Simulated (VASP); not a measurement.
# Sn7Pd8 (a cell with a defect) in VASP: notebook

Runs on Sn7Pd8 (a cell with a defect). Level: PBE. Tasks: single point.

Program: VASP 6.6.1. These are calculated values, not measurements. Logs are shortened: lines on timing, memory, paths and dates and some standing lists are left out, and cuts for length are marked.

## Step 1: The structure

The cell holds a defect, 15 atoms: a = 6.385 Å, b = 7.811 Å, c = 6.192 Å, α = 90.00°, β = 90.00°, γ = 90.00°.

## Step 2: Single point, PBE

The input, INCAR:

```
SYSTEM = Sn7Pd8
PREC = Accurate ; ENCUT = 520
EDIFF = 1E-7 ; ISMEAR = 1
SIGMA = 0.15 ; LREAL = Auto
LASPH = .True. ; NELM = 100
ALGO = Fast ; ISIF = 2
LWAVE = .False. ; LCHARG = .True.
GGA = PE ; LELF = .True.
LVHAR = .True. ; NBANDS = 102
```

The input, KPOINTS:

```
regular mesh
0
Gamma
  2 2 2
  0 0 0
```

The input, POSCAR:

```
Sn7Pd8
1.0
    6.3845053100      0.0000000000      0.0000000000
    0.0000000000      7.8111538800      0.0000000000
    0.0000000000      0.0000000000      6.1922618800
Sn Pd
7 8
Direct
    0.5871519903      0.1254235949      0.1770172227
    0.9077719758      0.1254214185      0.6862993010
    0.0839305434      0.3919015099      0.3297578558
    0.4085589836      0.3831723259      0.8135096832
    0.6112990452      0.6254227064      0.1832832690
    0.0839646886      0.8589442870      0.3298142164
    0.4085995505      0.8676812804      0.8134316826
    0.1874627621      0.1253854443      0.0154762511
    0.3098398238      0.1254627697      0.5112726272
    0.6802527039      0.3656403451      0.4803482245
    0.8214077278      0.3710815386      0.9869514756
    0.1770494259      0.6254686664      0.0057697818
    0.3390553997      0.6253878844      0.5070265213
    0.6802566196      0.8852068601      0.4803154417
    0.8214022458      0.8797620820      0.9869655254
```

Potentials or basis: VASP PAW PBE potentials, release 64 (Sn_d, Pd).

Launch:

```sh
cat potpaw_PBE.64/Sn_d/POTCAR potpaw_PBE.64/Pd/POTCAR > POTCAR
mpirun -np 1 vasp_std > vasp.out
```

OUTCAR:

```text
SYSTEM = Sn7Pd8
   PREC = Accurate
   ENCUT = 520
   EDIFF = 1E-7
   ISMEAR = 1
   LREAL = Auto
   LASPH = .True.
   NELM = 100
   ISIF = 2
   GGA = PE

 ion  position               nearest neighbor table
   1  0.587  0.125  0.177-  15 2.70  11 2.70  14 2.72  10 2.72   9 2.72   8 2.74   4 3.23   7 3.23
                             2 3.66
   2  0.908  0.125  0.686-  10 2.69  14 2.69   8 2.71  11 2.73  15 2.73   9 2.79   6 3.24   3 3.24
                             1 3.66
   3  0.084  0.392  0.330-  13 2.68  11 2.71  10 2.75   9 2.77  12 2.78   8 2.93   2 3.24   5 3.64
                             4 3.64   6 3.65
   4  0.409  0.383  0.814-  12 2.68  10 2.70  13 2.72   8 2.76   9 2.82  11 2.85   1 3.23   5 3.24
                             3 3.64
   5  0.611  0.625  0.183-  13 2.65  15 2.69  11 2.69  14 2.77  10 2.77  12 2.98   4 3.24   7 3.24
                             3 3.64   6 3.64
   6  0.084  0.859  0.330-  13 2.68  15 2.71  14 2.75   9 2.77  12 2.78   8 2.93   2 3.24   5 3.64
                             7 3.64   3 3.65
   7  0.409  0.868  0.813-  12 2.68  14 2.70  13 2.72   8 2.76   9 2.82  15 2.85   1 3.23   5 3.24
                             6 3.64
   8  0.187  0.125  0.015-   2 2.71   1 2.74   7 2.76   4 2.76   6 2.93   3 2.93  15 3.03  11 3.03
                             9 3.17   9 3.22
   9  0.310  0.125  0.511-   1 2.72   3 2.77   6 2.77   2 2.79   4 2.82   7 2.82  10 3.02  14 3.03
                             8 3.17   8 3.22
  10  0.680  0.366  0.480-   2 2.69   4 2.70   1 2.72   3 2.75   5 2.77  13 2.98   9 3.02  11 3.19
                            11 3.26
  11  0.821  0.371  0.987-   5 2.69   1 2.70   3 2.71   2 2.73   4 2.85  12 3.02   8 3.03  10 3.19
                            10 3.26
  12  0.177  0.625  0.006-   7 2.68   4 2.68   6 2.78   3 2.78   5 2.98  15 3.02  11 3.02  13 3.26
                            13 3.27
  13  0.339  0.625  0.507-   5 2.65   3 2.68   6 2.68   4 2.72   7 2.72  10 2.98  14 2.98  12 3.26
                            12 3.27
  14  0.680  0.885  0.480-   2 2.69   7 2.70   1 2.72   6 2.75   5 2.77  13 2.98   9 3.03  15 3.19
                            15 3.26
  15  0.821  0.880  0.987-   5 2.69   1 2.70   6 2.71   2 2.73   7 2.85  12 3.02   8 3.03  14 3.19
                            14 3.26

  LATTYP: Found a simple orthorhombic cell.
 ALAT       =     6.1922618800
 B/A-ratio  =     1.0310457525
 C/A-ratio  =     1.2614379093

  Lattice vectors:

 A1 = (   0.0000000000,   0.0000000000,   6.1922618800)
 A2 = (   6.3845053100,   0.0000000000,   0.0000000000)
 A3 = (   0.0000000000,   7.8111538800,   0.0000000000)

Analysis of symmetry for initial positions (statically):
=====================================================================
 Subroutine PRICEL returns:
 Original cell was already a primitive cell.

 Routine SETGRP: Setting up the symmetry group for a
 simple orthorhombic supercell.

 Subroutine GETGRP returns: Found  1 space group operations
 (whereof  1 operations were pure point group operations)
 out of a pool of  8 trial point group operations.

The static configuration has the point symmetry C_1 .

Analysis of symmetry for dynamics (positions and initial velocities):
=====================================================================
 Subroutine PRICEL returns:
 Original cell was already a primitive cell.

 Routine SETGRP: Setting up the symmetry group for a
 simple orthorhombic supercell.

 Subroutine GETGRP returns: Found  1 space group operations
 (whereof  1 operations were pure point group operations)
 out of a pool of  8 trial point group operations.

The dynamic configuration has the point symmetry C_1 .

 Subroutine INISYM returns: Found  1 space group operations
 (whereof  1 operations are pure point group operations),
 and found     1 'primitive' translations

----------------------------------------------------------------------------------------

                                     Primitive cell

  volume of cell :     308.8103

  direct lattice vectors                    reciprocal lattice vectors
     6.384505310  0.000000000  0.000000000     0.156629206  0.000000000  0.000000000
     0.000000000  7.811153880  0.000000000     0.000000000  0.128022059  0.000000000
     0.000000000  0.000000000  6.192261880     0.000000000  0.000000000  0.161491878

  length of vectors
     6.384505310  7.811153880  6.192261880     0.156629206  0.128022059  0.161491878
[... 55 lines left out ...]
     0.000000000  0.000000000  0.000000000

 Subroutine IBZKPT returns following result:
 ===========================================

 Found      8 irreducible k-points:

 Following reciprocal coordinates:
            Coordinates               Weight
  0.000000  0.000000  0.000000      1.000000
  0.500000  0.000000  0.000000      1.000000
  0.000000  0.500000  0.000000      1.000000
  0.500000  0.500000  0.000000      1.000000
  0.000000  0.000000  0.500000      1.000000
  0.500000  0.000000  0.500000      1.000000
  0.000000  0.500000  0.500000      1.000000
  0.500000  0.500000  0.500000      1.000000
   k-points           NKPTS =      8   k-points in BZ     NKDIM =      8   number of bands    NBANDS=    102
   number of dos      NEDOS =    301   number of ions     NIONS =     15
   total plane-waves  NPLWV = 138240
   dimension x,y,z NGX =    48 NGY =   60 NGZ =   48
   dimension x,y,z NGXF=    96 NGYF=  120 NGZF=   96
   ions per type =               7   8
   NGX,Y,Z   is equivalent  to a cutoff of  12.50, 12.77, 12.89 a.u.
   NGXF,Y,Z  is equivalent  to a cutoff of  25.00, 25.54, 25.77 a.u.
 SYSTEM =  Sn7Pd8
   PREC   = accura    normal or accurate (medium, high low for compatibility)
   ISTART =      0    job   : 0-new  1-cont  2-samecut
   ICHARG =      2    charge: 1-file 2-atom 10-const
   ISPIN  =      1    spin polarized calculation?
   LNONCOLLINEAR =      F non collinear calculations
   LSORBIT =      F    spin-orbit coupling
   LASPH  =      T    aspherical Exc in radial PAW
   ENCUT  =  520.0 eV  38.22 Ry    6.18 a.u.  11.87 14.52 11.51*2*pi/ulx,y,z
   NELM   =    100;   NELMIN=  2; NELMDL= -5     # of ELM steps
   EDIFF  = 0.1E-06   stopping-criterion for ELM
   LREAL  =      T    real-space projection
   EDIFFG = 0.1E-05   stopping-criterion for IOM
   NSW    =      0    number of steps for IOM
   IBRION =     -1    ionic relax: 0-MD 1-quasi-New 2-CG
   NFREE  =      0    steps in history (QN), initial steepest desc. (CG)
   ISIF   =      2    stress and relaxation
   ISYM   =      2    0-nonsym 1-usesym 2-fastsym
   POTIM  = 0.5000    time-step for ionic-motion
   TEBEG  =    0.0;   TEEND  =   0.0 temperature during run
   PSTRESS=    0.0 pullay stress
   NELECT =     178.0000    total number of electrons
   NUPDOWN=      -1.0000    fix difference up-down
   EMIN   =  10.00;   EMAX   =-10.00  energy-range for DOS
   EFERMI =   0.00;   METHOD = LEGACY
   ISMEAR =     1;   SIGMA  =   0.15  broadening in eV -4-tet -1-fermi 0-gaus
   EFERMI_NEDOS =   21; number of points for ismear=-14 and -15
   IALGO  =     68    algorithm
   IMIX   =      4    mixing-type and parameters
     AMIX     =   0.40;   BMIX     =  1.00
     AMIX_MAG =   1.60;   BMIX_MAG =  1.00
  volume/ion in A,a.u.               =      20.59       138.93
  Fermi-wavevector in a.u.,A,eV,Ry     =   1.362441  2.574639 25.255738  1.856244
  Thomas-Fermi vector in A             =   2.488930
   LORBIT       =      0    0 simple, 1 ext, 2 COOP (PROOUT), +10 PAW based schemes
   GGA     = PE    functional components
   LHFCALC =     F    Hartree Fock is set to
   AEXX    =    0.0000 exact exchange contribution
   IVDW    =     0    specifies the selected vdW correction
   LEPSILON=     F    determine dielectric tensor
   LRPA    =     F    only Hartree local field effects (RPA)
 non-spin polarized calculation
 RMM-DIIS sequential band-by-band and
 Methfessel and Paxton  Order N= 1 SIGMA  =   0.15
  energy-cutoff  :      520.00
  volume of cell :      308.81
 maximum number of plane-waves:      8352
 NGX is ok and might be reduce to    48
   NGX = 23   NGY = 29   NGZ = 23

 number of electron     177.9999981 magnetization

 Free energy of the ion-electron system (eV)
  ---------------------------------------------------
  ext. energy  EPLUGINS =         0.00000000
  ---------------------------------------------------
  free energy    TOTEN  =       -75.11828752 eV

  energy without entropy =      -75.12366460  energy(sigma->0) =      -75.12007988

 E-fermi :   8.6126     XC(G=0): -11.3229

 val. band max:        8.5902075325   @ k =   0.5000   0.5000   0.5000
 cond. band min:       8.6196307253   @ k =   0.5000   0.5000   0.5000
 fundamental gap:      0.0294231928
 Fermi energy:         8.6125852979

 k-point     1 :       0.0000    0.0000    0.0000
  band No.  band energies     occupation
      1     -12.9405      2.00000
      2     -12.9259      2.00000
      3     -12.9061      2.00000
      4     -12.8991      2.00000
      5     -12.8868      2.00000
      6     -12.8219      2.00000
[... 821 lines left out ...]
    100      12.4192      0.00000
    101      12.4989      0.00000
 [bands above 101 left out]

------------------------ aborting loop because EDIFF is reached ----------------------------------------

  FORCE on cell =-STRESS in cart. coord.  units (eV):
  Direction    XX          YY          ZZ          XY          YZ          ZX
  --------------------------------------------------------------------------------------
  -------------------------------------------------------------------------------------
  Total       -3.5696378      4.6013152     -1.1673447     -0.0167939     -0.0020058     -1.1855575
  in kB      -18.5200851     23.8726595     -6.0564473     -0.0871306     -0.0104068     -6.1509394
  external PRESSURE =      -0.2346243 kB  Pullay stress =       0.0000000 kB

 VOLUME and BASIS-vectors are now :
 -----------------------------------------------------------------------------
  energy-cutoff  :      520.00
  volume of cell :      308.81
      direct lattice vectors                 reciprocal lattice vectors
     6.384505310  0.000000000  0.000000000     0.156629206  0.000000000  0.000000000
     0.000000000  7.811153880  0.000000000     0.000000000  0.128022059  0.000000000
     0.000000000  0.000000000  6.192261880     0.000000000  0.000000000  0.161491878

 POSITION                                       TOTAL-FORCE (eV/Angst)
 -----------------------------------------------------------------------------------
      3.74867      0.97970      1.09614         0.008259      0.003233      0.009591
      5.79567      0.97969      4.24974        -0.001082     -0.003569     -0.010801
      0.53586      3.06120      2.04195         0.014285      0.023069      0.006398
      2.60845      2.99302      5.03747        -0.028927     -0.002818     -0.020092
      3.90284      4.88527      1.13494         0.007001      0.000288      0.022302
      0.53607      6.70935      2.04230         0.018210     -0.020082      0.006906
      2.60871      6.77759      5.03698        -0.029421      0.003320     -0.017725
      1.19686      0.97940      0.09583        -0.011378     -0.000490      0.000200
      1.97817      0.98001      3.16593         0.016948     -0.000958      0.002991
      4.34308      2.85607      2.97444        -0.004496      0.002024     -0.006923
      5.24428      2.89858      6.11146         0.014009      0.002941      0.008097
      1.13037      4.88563      0.03573        -0.013933      0.000796      0.003242
      2.16470      4.88500      3.13964         0.001496      0.001015     -0.004328
      4.34310      6.91449      2.97424        -0.004271     -0.002622     -0.008109
      5.24425      6.87196      6.11155         0.013301     -0.006148      0.008252
 -----------------------------------------------------------------------------------
    total drift:                               -0.003874      0.000485     -0.059516

  FREE ENERGIE OF THE ION-ELECTRON SYSTEM (eV)
  ---------------------------------------------------
  free  energy   TOTEN  =       -75.1182875204 eV

  energy  without entropy=      -75.1236646008  energy(sigma->0) =      -75.12007988
```

Run time: 4.6 min. Hardware: 1 thread of AMD EPYC 9R45 (Zen 5), shared host; peak memory 0.41 GiB.

What came out:

```
Free energy            : -75.1183 eV
Pressure               : 0.0 GPa
Largest force          : 0.035 eV/Å
Band gap on the k mesh : none (metal or under the smearing width)
```

Forces in eV/Å, atoms in the order of the input:
```
Sn   0.008  0.003  0.010
Sn  -0.001 -0.004 -0.011
Sn   0.014  0.023  0.006
Sn  -0.029 -0.003 -0.020
Sn   0.007  0.000  0.022
Sn   0.018 -0.020  0.007
Sn  -0.029  0.003 -0.018
Pd  -0.011  0.000  0.000
Pd   0.017 -0.001  0.003
Pd  -0.004  0.002 -0.007
Pd   0.014  0.003  0.008
Pd  -0.014  0.001  0.003
Pd   0.001  0.001 -0.004
Pd  -0.004 -0.003 -0.008
Pd   0.013 -0.006  0.008
```

Caveat: the k mesh is coarse (spacing up to 0.51 Å⁻¹), so the values aren't converged.

## Step 3: Single point, PBE

The input, INCAR:

```
SYSTEM = Sn7Pd8
PREC = Accurate
ENCUT = 520
EDIFF = 1E-7
ISMEAR = 1
SIGMA = 0.15
LREAL = Auto
LASPH = .True.
NELM = 100
ALGO = Fast
ISIF = 2
LWAVE = .False.
LCHARG = .False.
GGA = PE
NBANDS = 102
```

KPOINTS is that of step 2.

The input, POSCAR:

```
Sn7Pd8
1.0
    6.3845053100      0.0000000000      0.0000000000
    0.0000000000      7.8111538800      0.0000000000
    0.0000000000      0.0000000000      6.1922618800
Sn Pd
7 8
Direct
    0.6082944271      0.1387039632      0.1669050857
    0.9201272009      0.1336770490      0.7129843804
    0.0771943911      0.3690740247      0.2822593802
    0.3947081062      0.3697145191      0.8215926746
    0.6110492216      0.6338934140      0.2177453128
    0.0959209790      0.8558744460      0.3438446308
    0.4396667970      0.8396732545      0.7906781229
    0.2140352202      0.0825803729      0.0169266097
    0.3084848245      0.1347771426      0.5047843681
    0.6918312047      0.3587743940      0.4887272306
    0.8061550191      0.4134715625      0.9562999942
    0.1862131743      0.6333240999      0.0103555052
    0.3131493989      0.5918298463      0.5067053140
    0.6967078550      0.9121562716      0.4751527079
    0.8268758101      0.8716520126      0.9899779949
```

Potentials or basis: VASP PAW PBE potentials, release 64 (Sn_d, Pd).

Launch:

```sh
cat potpaw_PBE.64/Sn_d/POTCAR potpaw_PBE.64/Pd/POTCAR > POTCAR
mpirun -np 1 vasp_std > vasp.out
```

Wall time 3.9 min (1 thread of AMD EPYC 9R45 (Zen 5), shared host); peak memory 0.41 GiB.

The run converged. Its results:

```yaml
Free_energy: -74.9006 eV
Pressure: 0.2 GPa
Largest_force: 0.304 eV/Å
Band_gap_on_the_k_mesh: none (metal or under the smearing width)
```

Forces on the atoms (eV/Å):
```
Sn   0.034 -0.034  0.040
Sn   0.010 -0.034 -0.044
Sn   0.008 -0.007  0.057
Sn   0.037  0.041 -0.014
Sn   0.036 -0.021 -0.067
Sn  -0.013  0.011 -0.032
Sn  -0.193  0.234  0.018
Pd   0.007  0.011 -0.001
Pd   0.010 -0.035  0.045
Pd   0.007  0.004  0.013
Pd   0.041 -0.087  0.008
Pd  -0.022 -0.013 -0.008
Pd   0.085  0.024  0.015
Pd  -0.006 -0.073  0.001
Pd  -0.042 -0.023 -0.031
```

Stress tensor (GPa, compression positive):
```
-1.08  0.11 -0.01
 0.11  1.46 -0.36
-0.01 -0.36  0.10
```

Levels at points of the mesh, in eV from the Fermi level:
```
           k point  band 85  band 86  band 87  band 88  band 89  band 90  band 91  band 92  band 93  band 94
(0.00, 0.00, 0.00)    -1.13    -1.04    -0.75    -0.71    -0.40    -0.28    -0.13     0.07     0.94     1.30
(0.50, 0.00, 0.00)    -1.38    -1.11    -0.97    -0.82    -0.47     0.58     0.64     0.85     1.01     1.34
(0.00, 0.50, 0.00)    -1.18    -1.11    -0.83    -0.10     0.03     0.22     0.68     0.87     1.14     1.21
(0.50, 0.50, 0.00)    -1.14    -1.08    -0.75    -0.64    -0.49    -0.32     0.00     0.75     1.11     1.63
(0.00, 0.00, 0.50)    -1.75    -1.29    -1.01    -0.87    -0.50     0.60     0.65     0.74     1.03     1.49
(0.50, 0.00, 0.50)    -1.85    -1.71    -1.54     0.16     0.36     1.25     1.51     2.33     2.41     2.74
(0.00, 0.50, 0.50)    -1.37    -1.20    -0.81    -0.62    -0.54    -0.17     0.08     1.14     1.22     1.68
(0.50, 0.50, 0.50)    -0.56    -0.32    -0.12     0.21     0.44     0.52     0.59     1.15     1.29     1.56
```

Caveat: the k mesh is coarse (spacing up to 0.51 Å⁻¹), so the values aren't converged.

## Step 4: Single point, PBE

The input, INCAR:

```
  PREC = Accurate
  ENCUT = 520
  EDIFF = 1E-6
  ISMEAR = 1
  SIGMA = 0.15
  LREAL = Auto
  LASPH = True
  NELM = 100
  ALGO = Fast
  ISIF = 2
  LWAVE = False
  LCHARG = False
  GGA = PE
  NBANDS = 102
```

The input, KPOINTS:

```
Automatic mesh
0
Gamma
  2 2 2
```

The input, POSCAR:

```
Sn7Pd8
1.0
    6.3845053100      0.0000000000      0.0000000000
    0.0000000000      7.8111538800      0.0000000000
    0.0000000000      0.0000000000      6.1922618800
Sn Pd
7 8
Direct
    0.6097285241      0.1425473134      0.1536680810
    0.9262443546      0.1413240626      0.7231293002
    0.0698909279      0.3632101023      0.2604781631
    0.3871252164      0.3567588147      0.8179218028
    0.6092403109      0.6414363456      0.2427407027
    0.1062798082      0.8582932948      0.3523429794
    0.5203499471      0.7622560113      0.7791435655
    0.2165732399      0.0768415281      0.0207794829
    0.3059914442      0.1427010679      0.4897276728
    0.6947640866      0.3547758811      0.4860805403
    0.7933947509      0.4344811346      0.9469937018
    0.1985810863      0.6381964914      0.0103322504
    0.2890725139      0.5780948717      0.5048266789
    0.7031139896      0.9322662326      0.4727781313
    0.8424735729      0.8738071359      1.0016966530
```

Launch:

```sh
cat potpaw_PBE.64/Sn_d/POTCAR potpaw_PBE.64/Pd/POTCAR > POTCAR
mpirun -np 1 vasp_std > vasp.out
```

It took 3.3 min on 1 thread of AMD EPYC 9R45 (Zen 5), shared host; peak memory 0.41 GiB.

Results (log left out):

```yaml
Free_energy: -74.2993 eV
Pressure: 0.8 GPa
Largest_force: 0.609 eV/Å
Band_gap_on_the_k_mesh: none (metal or under the smearing width)
```

Forces on the atoms (eV/Å):
```
Sn   0.064 -0.008  0.024
Sn   0.010  0.018  0.009
Sn  -0.003 -0.080 -0.036
Sn   0.060  0.033 -0.004
Sn   0.106 -0.047  0.056
Sn   0.020 -0.047  0.013
Sn  -0.442  0.398  0.133
Pd   0.084 -0.105 -0.061
Pd   0.026 -0.024 -0.004
Pd   0.023 -0.044 -0.021
Pd  -0.001  0.046 -0.046
Pd  -0.053 -0.021  0.030
Pd   0.039 -0.073 -0.060
Pd   0.050 -0.026  0.009
Pd   0.016 -0.022 -0.044
```

Stress tensor (GPa, compression positive):
```
-0.31  1.09  1.68
 1.09  1.77 -0.80
 1.68 -0.80  1.00
```

Levels at points of the mesh, in eV from the Fermi level:
```csv
k point,band 86,band 87,band 88,band 89,band 90,band 91,band 92,band 93
"(0.00, 0.00, 0.00)",-0.98,-0.85,-0.72,-0.42,-0.29,-0.11,0.03,1.07
"(0.50, 0.00, 0.00)",-1.23,-1.11,-0.79,-0.62,0.43,0.58,0.87,1.05
"(0.00, 0.50, 0.00)",-1.17,-0.77,-0.27,0.09,0.18,0.49,0.90,0.90
"(0.50, 0.50, 0.00)",-1.14,-0.90,-0.74,-0.55,-0.44,-0.03,0.66,1.04
"(0.00, 0.00, 0.50)",-1.08,-0.93,-0.83,-0.57,0.30,0.40,0.53,0.86
"(0.50, 0.00, 0.50)",-1.84,-1.64,0.21,0.49,1.08,1.43,1.95,2.10
"(0.00, 0.50, 0.50)",-1.21,-0.93,-0.70,-0.52,-0.13,0.11,0.95,1.20
"(0.50, 0.50, 0.50)",-0.53,-0.32,0.30,0.47,0.58,0.67,1.04,1.35
```

Caveat: the k mesh is coarse (spacing up to 0.51 Å⁻¹), so the values aren't converged.
